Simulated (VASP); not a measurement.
# NaWO3 (P4/mmm) in VASP: single point with r2SCAN

Aim: the single point of NaWO3 with r2SCAN.

Program: VASP 6.6.1. These are calculated values, not measurements. Logs are shortened: lines on timing, memory, paths and dates and some standing lists are left out, and cuts for length are marked.

### 1 The cell of the first run

It takes space group P4/mmm (No. 123, tetragonal). Conventional cell: a = 3.696 Å, b = 3.696 Å, c = 3.542 Å, α = 90.00°, β = 90.00°, γ = 90.00°. Within 3.4 Å of Na (site symmetry 4/mmm) lie 12 O at 2.56 to 2.61 Å and 8 W at 3.16 Å. W (site symmetry 4/mmm) has 6 O at 1.77 to 1.85 Å within 2.4 Å. Within 2.4 Å of O (site symmetry 4/mmm) lie 2 W at 1.77 Å. Within 2.7 Å of O (site symmetry mmm) lie 2 W at 1.85 Å and 4 Na at 2.56 Å and 8 O at 2.56 to 2.61 Å.

### 2 Single point, r2SCAN (strain -0.040 along x and y, -0.080 along z)

Contents of POSCAR:

```
NaWO3
1.0
    3.6960000000      0.0000000000      0.0000000000
    0.0000000000      3.6960000000      0.0000000000
    0.0000000000      0.0000000000      3.5420000000
Na W O
1 1 3
Direct
    0.0000000000      0.0000000000      0.0000000000
    0.5000000000      0.5000000000      0.5000000000
    0.5000000000      0.5000000000      0.0000000000
    0.0000000000      0.5000000000      0.5000000000
    0.5000000000      0.0000000000      0.5000000000
```

Contents of INCAR.step1:

```
SYSTEM = NaWO3
PREC = Accurate
ENCUT = 520
ISMEAR = 0
SIGMA = 0.15
LREAL = .False.
LASPH = .True.
NELM = 80
NBANDS = 28
GGA = PE
ALGO = Normal
EDIFF = 1E-4
LWAVE = .True.
LCHARG = .False.
```

Contents of INCAR.step2:

```
SYSTEM = NaWO3
PREC = Accurate
ENCUT = 520
EDIFF = 1E-7
ISMEAR = 0
SIGMA = 0.15
LREAL = .False.
LASPH = .True.
NELM = 80
ALGO = Normal
ISIF = 2
LWAVE = .False.
LCHARG = .True.
METAGGA = R2SCAN
LMIXTAU = .True.
LELF = .True.
LVHAR = .True.
NBANDS = 28
ISTART = 1
```

Contents of KPOINTS:

```
Automatic mesh
0
Gamma
  12 12 12
  0 0 0
```

Potentials or basis: VASP PAW PBE potentials, release 64 (Na_pv, W_sv, O).

The run is started by

```
$ cat potpaw_PBE.64/Na_pv/POTCAR potpaw_PBE.64/W_sv/POTCAR potpaw_PBE.64/O/POTCAR > POTCAR
$ cp INCAR.step1 INCAR
$ mpirun -np 1 vasp_std > vasp.out
$ cp INCAR.step2 INCAR
$ mpirun -np 1 vasp_std > vasp.out
```

OUTCAR:

```text
SYSTEM = NaWO3
   PREC = Accurate
   ENCUT = 520
   EDIFF = 1E-7
   ISMEAR = 0
   LREAL = .False.
   LASPH = .True.
   NELM = 80
   ISIF = 2
   METAGGA = R2SCAN
   ISTART = 1

 ion  position               nearest neighbor table
   1  0.000  0.000  0.000-
   2  0.500  0.500  0.500-   3 1.77   3 1.77   5 1.85   4 1.85   5 1.85   4 1.85
   3  0.500  0.500  0.000-   2 1.77   2 1.77
   4  0.000  0.500  0.500-   2 1.85   2 1.85
   5  0.500  0.000  0.500-   2 1.85   2 1.85

  LATTYP: Found a simple tetragonal cell.
 ALAT       =     3.6960000000
 C/A-ratio  =     0.9583333333

  Lattice vectors:

 A1 = (   3.6960000000,   0.0000000000,   0.0000000000)
 A2 = (   0.0000000000,   3.6960000000,   0.0000000000)
 A3 = (   0.0000000000,   0.0000000000,   3.5420000000)

Analysis of symmetry for initial positions (statically):
=====================================================================
 Subroutine PRICEL returns:
 Original cell was already a primitive cell.

 Routine SETGRP: Setting up the symmetry group for a
 simple tetragonal supercell.

 Subroutine GETGRP returns: Found 16 space group operations
 (whereof 16 operations were pure point group operations)
 out of a pool of 16 trial point group operations.

The static configuration has the point symmetry D_4h.

Analysis of symmetry for dynamics (positions and initial velocities):
=====================================================================
 Subroutine PRICEL returns:
 Original cell was already a primitive cell.

 Routine SETGRP: Setting up the symmetry group for a
 simple tetragonal supercell.

 Subroutine GETGRP returns: Found 16 space group operations
 (whereof 16 operations were pure point group operations)
 out of a pool of 16 trial point group operations.

The dynamic configuration has the point symmetry D_4h.

 Subroutine INISYM returns: Found 16 space group operations
 (whereof 16 operations are pure point group operations),
 and found     1 'primitive' translations

----------------------------------------------------------------------------------------

                                     Primitive cell

  volume of cell :      48.3852

  direct lattice vectors                    reciprocal lattice vectors
     3.696000000  0.000000000  0.000000000     0.270562771  0.000000000  0.000000000
     0.000000000  3.696000000  0.000000000     0.000000000  0.270562771  0.000000000
     0.000000000  0.000000000  3.542000000     0.000000000  0.000000000  0.282326369

  length of vectors
     3.696000000  3.696000000  3.542000000     0.270562771  0.270562771  0.282326369

  position of ions in fractional coordinates (direct lattice)
     0.000000000  0.000000000  0.000000000
     0.500000000  0.500000000  0.500000000
     0.500000000  0.500000000  0.000000000
     0.000000000  0.500000000  0.500000000
     0.500000000  0.000000000  0.500000000

  ion indices of the primitive-cell ions
   primitive index   ion index
                 1           1
                 2           2
                 3           3
                 4           4
                 5           5

----------------------------------------------------------------------------------------

 KPOINTS: Automatic mesh

Automatic generation of k-mesh.
 Grid dimensions read from file:
 generate k-points for:   12   12   12

 Generating k-lattice:

  Cartesian coordinates                     Fractional coordinates (reciprocal lattice)
     0.022546898  0.000000000  0.000000000     0.083333333  0.000000000  0.000000000
     0.000000000  0.022546898  0.000000000     0.000000000  0.083333333  0.000000000
     0.000000000  0.000000000  0.023527197     0.000000000  0.000000000  0.083333333

  Length of vectors
     0.022546898  0.022546898  0.023527197

  Shift w.r.t. Gamma in fractional coordinates (k-lattice)
     0.000000000  0.000000000  0.000000000

 Subroutine IBZKPT returns following result:
 ===========================================

 Found    196 irreducible k-points:

 Following reciprocal coordinates:
            Coordinates               Weight
  0.000000  0.000000  0.000000      1.000000
  0.083333  0.000000  0.000000      4.000000
  0.166667  0.000000  0.000000      4.000000
  0.250000  0.000000  0.000000      4.000000
  0.333333  0.000000  0.000000      4.000000
  0.416667  0.000000  0.000000      4.000000
[... 16 lines left out ...]
  0.333333  0.333333  0.000000      4.000000
  0.416667  0.333333  0.000000      8.000000
 [... further k-points ...]
   k-points           NKPTS =    196   k-points in BZ     NKDIM =    196   number of bands    NBANDS=     28
   number of dos      NEDOS =    301   number of ions     NIONS =      5
   total plane-waves  NPLWV =  21952
   dimension x,y,z NGX =    28 NGY =   28 NGZ =   28
   dimension x,y,z NGXF=    56 NGYF=   56 NGZF=   56
   ions per type =               1   1   3
   NGX,Y,Z   is equivalent  to a cutoff of  12.59, 12.59, 13.14 a.u.
   NGXF,Y,Z  is equivalent  to a cutoff of  25.19, 25.19, 26.28 a.u.
 SYSTEM =  NaWO3
   PREC   = accura    normal or accurate (medium, high low for compatibility)
   ISTART =      1    job   : 0-new  1-cont  2-samecut
   ICHARG =      0    charge: 1-file 2-atom 10-const
   ISPIN  =      1    spin polarized calculation?
   LNONCOLLINEAR =      F non collinear calculations
   LSORBIT =      F    spin-orbit coupling
   LASPH  =      T    aspherical Exc in radial PAW
   ENCUT  =  520.0 eV  38.22 Ry    6.18 a.u.   6.87  6.87  6.59*2*pi/ulx,y,z
   NELM   =     80;   NELMIN=  2; NELMDL=  0     # of ELM steps
   EDIFF  = 0.1E-06   stopping-criterion for ELM
   LREAL  =      F    real-space projection
   EDIFFG = 0.1E-05   stopping-criterion for IOM
   NSW    =      0    number of steps for IOM
   IBRION =     -1    ionic relax: 0-MD 1-quasi-New 2-CG
   NFREE  =      0    steps in history (QN), initial steepest desc. (CG)
   ISIF   =      2    stress and relaxation
   ISYM   =      2    0-nonsym 1-usesym 2-fastsym
   POTIM  = 0.5000    time-step for ionic-motion
   TEBEG  =    0.0;   TEEND  =   0.0 temperature during run
   PSTRESS=    0.0 pullay stress
   NELECT =      39.0000    total number of electrons
   NUPDOWN=      -1.0000    fix difference up-down
   EMIN   =  10.00;   EMAX   =-10.00  energy-range for DOS
   EFERMI =   0.00;   METHOD = LEGACY
   ISMEAR =     0;   SIGMA  =   0.15  broadening in eV -4-tet -1-fermi 0-gaus
   EFERMI_NEDOS =   21; number of points for ismear=-14 and -15
   IALGO  =     38    algorithm
   IMIX   =      4    mixing-type and parameters
     AMIX     =   0.40;   BMIX     =  1.00
     AMIX_MAG =   1.60;   BMIX_MAG =  1.00
  volume/ion in A,a.u.               =       9.68        65.30
  Fermi-wavevector in a.u.,A,eV,Ry     =   1.523558  2.879106 31.582220  2.321228
  Thomas-Fermi vector in A             =   2.631985
   LORBIT       =      0    0 simple, 1 ext, 2 COOP (PROOUT), +10 PAW based schemes
   METAGGA = R2SCAN    functional components
   LHFCALC =     F    Hartree Fock is set to
   AEXX    =    0.0000 exact exchange contribution
   IVDW    =     0    specifies the selected vdW correction
   LEPSILON=     F    determine dielectric tensor
   LRPA    =     F    only Hartree local field effects (RPA)
 non-spin polarized calculation
 Gauss-broadening in eV      SIGMA  =   0.15
  energy-cutoff  :      520.00
  volume of cell :       48.39
 maximum number of plane-waves:      1333
 NGX is ok and might be reduce to    28
   NGX = 13   NGY = 13   NGZ = 13

 number of electron      38.9999989 magnetization

 Free energy of the ion-electron system (eV)
  ---------------------------------------------------
  ext. energy  EPLUGINS =         0.00000000
  ---------------------------------------------------
  free energy    TOTEN  =       -82.23897934 eV

  energy without entropy =      -82.23012952  energy(sigma->0) =      -82.23455443

 E-fermi :   8.6491     XC(G=0): -12.6460

 val. band max:        8.6314869652   @ k =   0.1667   0.0833   0.1667
 cond. band min:       8.6559490434   @ k =   0.2500   0.2500   0.0000
 fundamental gap:      0.0244620782
 Fermi energy:         8.6490793820

 k-point     1 :       0.0000    0.0000    0.0000
  band No.  band energies     occupation
      1     -69.5966      2.00000
      2     -33.6722      2.00000
      3     -33.4559      2.00000
      4     -33.4559      2.00000
      5     -17.9628      2.00000
      6     -17.9628      2.00000
[... 20 lines left out ...]
     27      17.1760      0.00000
     28      22.2427      0.00000

 k-point     2 :       0.0833    0.0000    0.0000
  band No.  band energies     occupation
      1     -69.5965      2.00000
      2     -33.6716      2.00000
      3     -33.4671      2.00000
      4     -33.4554      2.00000
      5     -17.9704      2.00000
      6     -17.9626      2.00000
[... 20 lines left out ...]
     27      17.2336      0.00000
     28      22.1804      0.00000

 k-point     3 :       0.1667    0.0000    0.0000
  band No.  band energies     occupation
      1     -69.5962      2.00000
      2     -33.6703      2.00000
      3     -33.4977      2.00000
      4     -33.4540      2.00000
      5     -17.9909      2.00000
      6     -17.9622      2.00000
[... 20 lines left out ...]
     27      17.5942      0.00000
     28      22.0255      0.00000

 k-point     4 :       0.2500    0.0000    0.0000
  band No.  band energies     occupation
      1     -69.5958      2.00000
      2     -33.6686      2.00000
      3     -33.5390      2.00000
      4     -33.4521      2.00000
      5     -18.0179      2.00000
      6     -17.9617      2.00000
[... 20 lines left out ...]
     27      18.1678      0.00000
     28      21.8483      0.00000

 k-point     5 :       0.3333    0.0000    0.0000
  band No.  band energies     occupation
      1     -69.5954      2.00000
      2     -33.6668      2.00000
      3     -33.5798      2.00000
      4     -33.4503      2.00000
      5     -18.0438      2.00000
      6     -17.9612      2.00000
[... 20 lines left out ...]
     27      18.8059      0.00000
     28      21.7213      0.00000

 k-point     6 :       0.4167    0.0000    0.0000
  band No.  band energies     occupation
      1     -69.5951      2.00000
      2     -33.6655      2.00000
      3     -33.6094      2.00000
      4     -33.4490      2.00000
      5     -18.0623      2.00000
      6     -17.9609      2.00000
[... 463 lines left out ...]
      5     -18.0301      2.00000
      6     -17.9830      2.00000
[... 20 lines left out ...]
     27      18.7718      0.00000
     28      20.2886      0.00000

 k-point    22 :       0.5000    0.2500    0.0000
  band No.  band energies     occupation
      1     -69.5943      2.00000
      2     -33.6616      2.00000
      3     -33.6164      2.00000
      4     -33.5315      2.00000
      5     -18.0338      2.00000
      6     -17.9818      2.00000
[... 20 lines left out ...]
     27      18.9486      0.00000
     28      20.1929      0.00000

 k-point    23 :       0.3333    0.3333    0.0000
  band No.  band energies     occupation
      1     -69.5943      2.00000
      2     -33.6616      2.00000
      3     -33.5744      2.00000
      4     -33.5740      2.00000
      5     -18.0135      2.00000
      6     -17.9944      2.00000
[... 20 lines left out ...]
     27      18.8995      0.00000
     28      20.0945      0.00000

 k-point    24 :       0.4167    0.3333    0.0000
  band No.  band energies     occupation
      1     -69.5940      2.00000
      2     -33.6603      2.00000
      3     -33.6037      2.00000
      4     -33.5728      2.00000
      5     -18.0156      2.00000
      6     -17.9939      2.00000
[... 20 lines left out ...]
     27      19.5470      0.00000
     28      19.8004      0.00000

 [... further k-points ...]
[... 5 lines left out ...]
  --------------------------------------------------------------------------------------
  -------------------------------------------------------------------------------------
  Total       16.7768479     16.7768479     28.7961035      0.0000000      0.0000000      0.0000000
  in kB      555.5312151    555.5312151    953.5244335      0.0000000      0.0000000      0.0000000
  external PRESSURE =     688.1956212 kB  Pullay stress =       0.0000000 kB

 VOLUME and BASIS-vectors are now :
 -----------------------------------------------------------------------------
  energy-cutoff  :      520.00
  volume of cell :       48.39
      direct lattice vectors                 reciprocal lattice vectors
     3.696000000  0.000000000  0.000000000     0.270562771  0.000000000  0.000000000
     0.000000000  3.696000000  0.000000000     0.000000000  0.270562771  0.000000000
     0.000000000  0.000000000  3.542000000     0.000000000  0.000000000  0.282326369

 POSITION                                       TOTAL-FORCE (eV/Angst)
 -----------------------------------------------------------------------------------
      0.00000      0.00000      0.00000         0.000000      0.000000      0.000000
      1.84800      1.84800      1.77100         0.000000      0.000000      0.000000
      1.84800      1.84800      0.00000         0.000000      0.000000      0.000000
      0.00000      1.84800      1.77100         0.000000      0.000000      0.000000
      1.84800      0.00000      1.77100         0.000000      0.000000      0.000000
 -----------------------------------------------------------------------------------
    total drift:                                0.000000      0.000000      0.000000

  FREE ENERGIE OF THE ION-ELECTRON SYSTEM (eV)
  ---------------------------------------------------
  free  energy   TOTEN  =       -82.2389793361 eV

  energy  without entropy=      -82.2301295213  energy(sigma->0) =      -82.23455443
```

It took 23 min on 1 thread of Intel Xeon 8259CL, shared host; peak memory 0.35 GiB.

What came out:

```yaml
Free_energy: -82.2390 eV
Pressure: 68.8 GPa
Band_gap_on_the_k_mesh: zero (an odd number of electrons rules out a gap without spin polarisation)
```

Caveat: the cell differs from its parent crystal (strain -0.040 along x and y, -0.080 along z); the stress differs along the axes, from 56 to 95 GPa; the PAW data sets were made with another functional, which shifts forces and pressure a little; spin-orbit coupling is left out, which moves the levels of the heavy elements; an odd number of electrons without spin polarisation forces a metal; a magnetic or distorted state may lie lower.

The gap in the log of VASP goes by the Fermi energy; the results here count the filled bands.